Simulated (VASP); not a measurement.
# LiZn15HO16 (a cell with a defect) in VASP: further runs, part 2 of 2

VASP 6.6.1.

### 3 Single point, HSE06

POSCAR

```
LiZn15HO16
1.0
    6.5590399500      0.0000000000      0.0000000000
   -3.2795199700      5.6802952200      0.0000000000
    0.0000000000      0.0000000000     10.5865020900
Zn O Li H
15 16 1 1
Direct
    0.1666666670      0.3333333330      0.2499835520
    0.3333333330      0.1666666670     -0.0000164480
    0.1666666670      0.3333333330      0.7499835520
    0.3333333330      0.1666666670      0.4999835520
    0.1666666670      0.8333333330      0.2499835520
    0.3333333330      0.6666666670     -0.0000164480
    0.1666666670      0.8333333330      0.7499835520
    0.6666666670      0.3333333330      0.2499835520
    0.8333333330      0.1666666670     -0.0000164480
    0.6666666670      0.3333333330      0.7499835520
    0.8333333330      0.1666666670      0.4999835520
    0.6666666670      0.8333333330      0.2499835520
    0.8333333330      0.6666666670     -0.0000164480
    0.6666666670      0.8333333330      0.7499835520
    0.8333333330      0.6666666670      0.4999835520
    0.3333333330      0.1666666670      0.1895214480
    0.1666666670      0.3333333330      0.4395214480
    0.3333333330      0.1666666670      0.6895214480
    0.1666666670      0.3333333330      0.9395214480
    0.3333333330      0.6666666670      0.1895214480
    0.1666666670      0.8333333330      0.4395214480
    0.3333333330      0.6666666670      0.7131364250
    0.1666666670      0.8333333330      0.9395214480
    0.8333333330      0.1666666670      0.1895214480
    0.6666666670      0.3333333330      0.4395214480
    0.8333333330      0.1666666670      0.6895214480
    0.6666666670      0.3333333330      0.9395214480
    0.8333333330      0.6666666670      0.1895214480
    0.6666666670      0.8333333330      0.4395214480
    0.8333333330      0.6666666670      0.6895214480
    0.6666666670      0.8333333330      0.9395214480
    0.3333333330      0.6666666670      0.4574765940
    0.3333329980      0.6666670020      0.6184454480
```

INCAR.step1

```
SYSTEM = LiZn15HO16
PREC = Accurate
ENCUT = 520
EDIFF = 1E-5
ISMEAR = -1
SIGMA = 0.01
LREAL = Auto
LASPH = .True.
NELM = 80
ALGO = Normal
ISIF = 2
LWAVE = .True.
GGA = PE
NBANDS = 162
LUSENCCL = .False.
```

INCAR.step2

```
SYSTEM = LiZn15HO16
PREC = Accurate
ENCUT = 520
EDIFF = 1E-7
ISMEAR = -1
SIGMA = 0.01
LREAL = Auto
LASPH = .True.
NELM = 80
ALGO = Normal
ISIF = 2
LWAVE = .False.
LCHARG = .True.
GGA = PE
LHFCALC = .True.
HFSCREEN = 0.2079
PRECFOCK = Fast
LELF = .True.
LVHAR = .True.
ISTART = 1
NBANDS = 162
LUSENCCL = .False.
```

KPOINTS

```
Automatic mesh
0
Gamma
  1 1 1
  0 0 0
```

Potentials or basis: VASP PAW PBE potentials, release 64 (Zn, O, Li_sv, H).

Started as:

```bash
$ cat potpaw_PBE.64/Zn/POTCAR potpaw_PBE.64/O/POTCAR potpaw_PBE.64/Li_sv/POTCAR potpaw_PBE.64/H/POTCAR > POTCAR
$ cp INCAR.step1 INCAR
$ mpirun -np 1 vasp_gam > vasp.out
$ cp INCAR.step2 INCAR
$ mpirun -np 1 vasp_gam > vasp.out
```

OUTCAR:

```text
SYSTEM = LiZn15HO16
   PREC = Accurate
   ENCUT = 520
   EDIFF = 1E-7
   ISMEAR = -1
   LREAL = Auto
   LASPH = .True.
   NELM = 80
   ISIF = 2
   GGA = PE
   LHFCALC = .True.
   HFSCREEN = 0.2079
   PRECFOCK = Fast
   ISTART = 1

 ion  position               nearest neighbor table
   1  0.167  0.333  0.250-  16 2.00  20 2.00  24 2.00  17 2.01
   2  0.333  0.167  1.000-  19 2.00  23 2.00  27 2.00  16 2.01
   3  0.167  0.333  0.750-  22 1.93  18 2.00  26 2.00  19 2.01
   4  0.333  0.167  0.500-  17 2.00  21 2.00  25 2.00  18 2.01
   5  0.167  0.833  0.250-  20 2.00  16 2.00  28 2.00  21 2.01
   6  0.333  0.667  1.000-  23 2.00  19 2.00  31 2.00  20 2.01
[... 24 lines left out ...]
  31  0.667  0.833  0.940-  13 2.00   9 2.00   6 2.00  14 2.01
  32  0.333  0.667  0.457-  33 1.70  21 1.90  17 1.90  29 1.90
  33  0.333  0.667  0.618-  22 1.00  32 1.70

  LATTYP: Found a hexagonal cell.
 ALAT       =     6.5590399500
 C/A-ratio  =     1.6140322625

  Lattice vectors:

 A1 = (   6.5590399500,   0.0000000000,   0.0000000000)
 A2 = (  -3.2795199700,   5.6802952200,   0.0000000000)
 A3 = (   0.0000000000,   0.0000000000,  10.5865020900)
[... 226 lines left out ...]
 Fermi energy:         0.3351632737

 k-point     1 :       0.0000    0.0000    0.0000
  band No.  band energies     occupation
      1     -45.9647      2.00000
      2     -22.9853      2.00000
      3     -19.3803      2.00000
      4     -19.0953      2.00000
      5     -18.9008      2.00000
      6     -18.9008      2.00000
[... 144 lines left out ...]
    151       7.5360      0.00000
    152       7.5360      0.00000
 [bands above 152 left out]

------------------------ aborting loop because EDIFF is reached ----------------------------------------

  FORCE on cell =-STRESS in cart. coord.  units (eV):
  Direction    XX          YY          ZZ          XY          YZ          ZX
  --------------------------------------------------------------------------------------
  -------------------------------------------------------------------------------------
  Total        1.3075335      1.3075335    -13.9725957      0.0000000      0.0000000     -0.0000000
  in kB        5.3112867      5.3112867    -56.7575976      0.0000000      0.0000000     -0.0000000
  external PRESSURE =     -15.3783414 kB  Pullay stress =       0.0000000 kB

 VOLUME and BASIS-vectors are now :
 -----------------------------------------------------------------------------
  energy-cutoff  :      520.00
  volume of cell :      394.42
      direct lattice vectors                 reciprocal lattice vectors
     6.559039950  0.000000000  0.000000000     0.152461337  0.088023594 -0.000000000
    -3.279519970  5.680295220  0.000000000     0.000000000  0.176047188  0.000000000
     0.000000000  0.000000000 10.586502090     0.000000000 -0.000000000  0.094459907

 POSITION                                       TOTAL-FORCE (eV/Angst)
 -----------------------------------------------------------------------------------
      0.00000      1.89343      2.64645        -0.000000     -0.151507      0.493396
      1.63976      0.94672     10.58633         0.049546      0.028606      0.389623
      0.00000      1.89343      7.93970        -0.000000     -1.905822      0.681669
      1.63976      0.94672      5.29308        -0.309426     -0.178647     -0.570347
     -1.63976      4.73358      2.64645        -0.131209      0.075754      0.493396
      0.00000      3.78686     10.58633         0.000000     -0.000000      0.553754
[... 25 lines left out ...]
      0.00000      3.78686      4.84308         0.000000     -0.000000     -1.625684
     -0.00000      3.78687      6.54717         0.000000     -0.000000      2.167179
 -----------------------------------------------------------------------------------
    total drift:                                0.000035     -0.000019     -0.015579

  FREE ENERGIE OF THE ION-ELECTRON SYSTEM (eV)
  ---------------------------------------------------
  free  energy   TOTEN  =      -182.7351737694 eV

  energy  without entropy=     -182.7351737694  energy(sigma->0) =     -182.73517377
```

It took 5.1 min on 1 × NVIDIA H100 80GB with 1 thread of AMD EPYC 7R13 (Zen 3), shared host; peak memory 1.4 GiB.

Results:

```yaml
Free_energy: -182.7352 eV
Largest_force: 2.850 eV/Å
Band_gap_on_the_k_mesh: 2.30 eV
```

Forces in eV/Å, atoms in the order of the input:
```
Zn   0.000 -0.152  0.493
Zn   0.050  0.029  0.390
Zn   0.000 -1.906  0.682
Zn  -0.309 -0.179 -0.570
Zn  -0.131  0.076  0.493
Zn   0.000  0.000  0.554
Zn  -1.650  0.953  0.682
Zn   0.000  0.000  0.267
Zn  -0.050  0.029  0.390
Zn   0.000  0.000  0.190
Zn   0.309 -0.179 -0.570
Zn   0.131  0.076  0.493
Zn   0.000 -0.057  0.390
Zn   1.650  0.953  0.682
Zn   0.000  0.357 -0.570
O    0.040  0.023 -0.407
O    0.000  0.140  0.239
O   -0.031 -0.018  0.188
O    0.000  0.086 -0.380
O    0.000  0.000 -0.306
O    0.122 -0.070  0.239
O    0.000  0.000 -2.850
O    0.074 -0.043 -0.380
O   -0.040  0.023 -0.407
O    0.000  0.000 -0.020
O    0.031 -0.018  0.188
O    0.000  0.000 -0.280
O    0.000 -0.046 -0.407
O   -0.122 -0.070  0.239
O    0.000  0.035  0.188
O   -0.074 -0.043 -0.380
Li   0.000  0.000 -1.626
H    0.000  0.000  2.167
```

Caveat: the k points lie up to 1.11 Å⁻¹ apart, too coarse for converged energies, forces and pressures; the cutoff is under 1.25 times the usual one of these potentials, so pressure, stress and relaxed cells hold a basis-set (Pulay) error; the PAW data sets were made with another functional, which shifts forces and pressure a little.
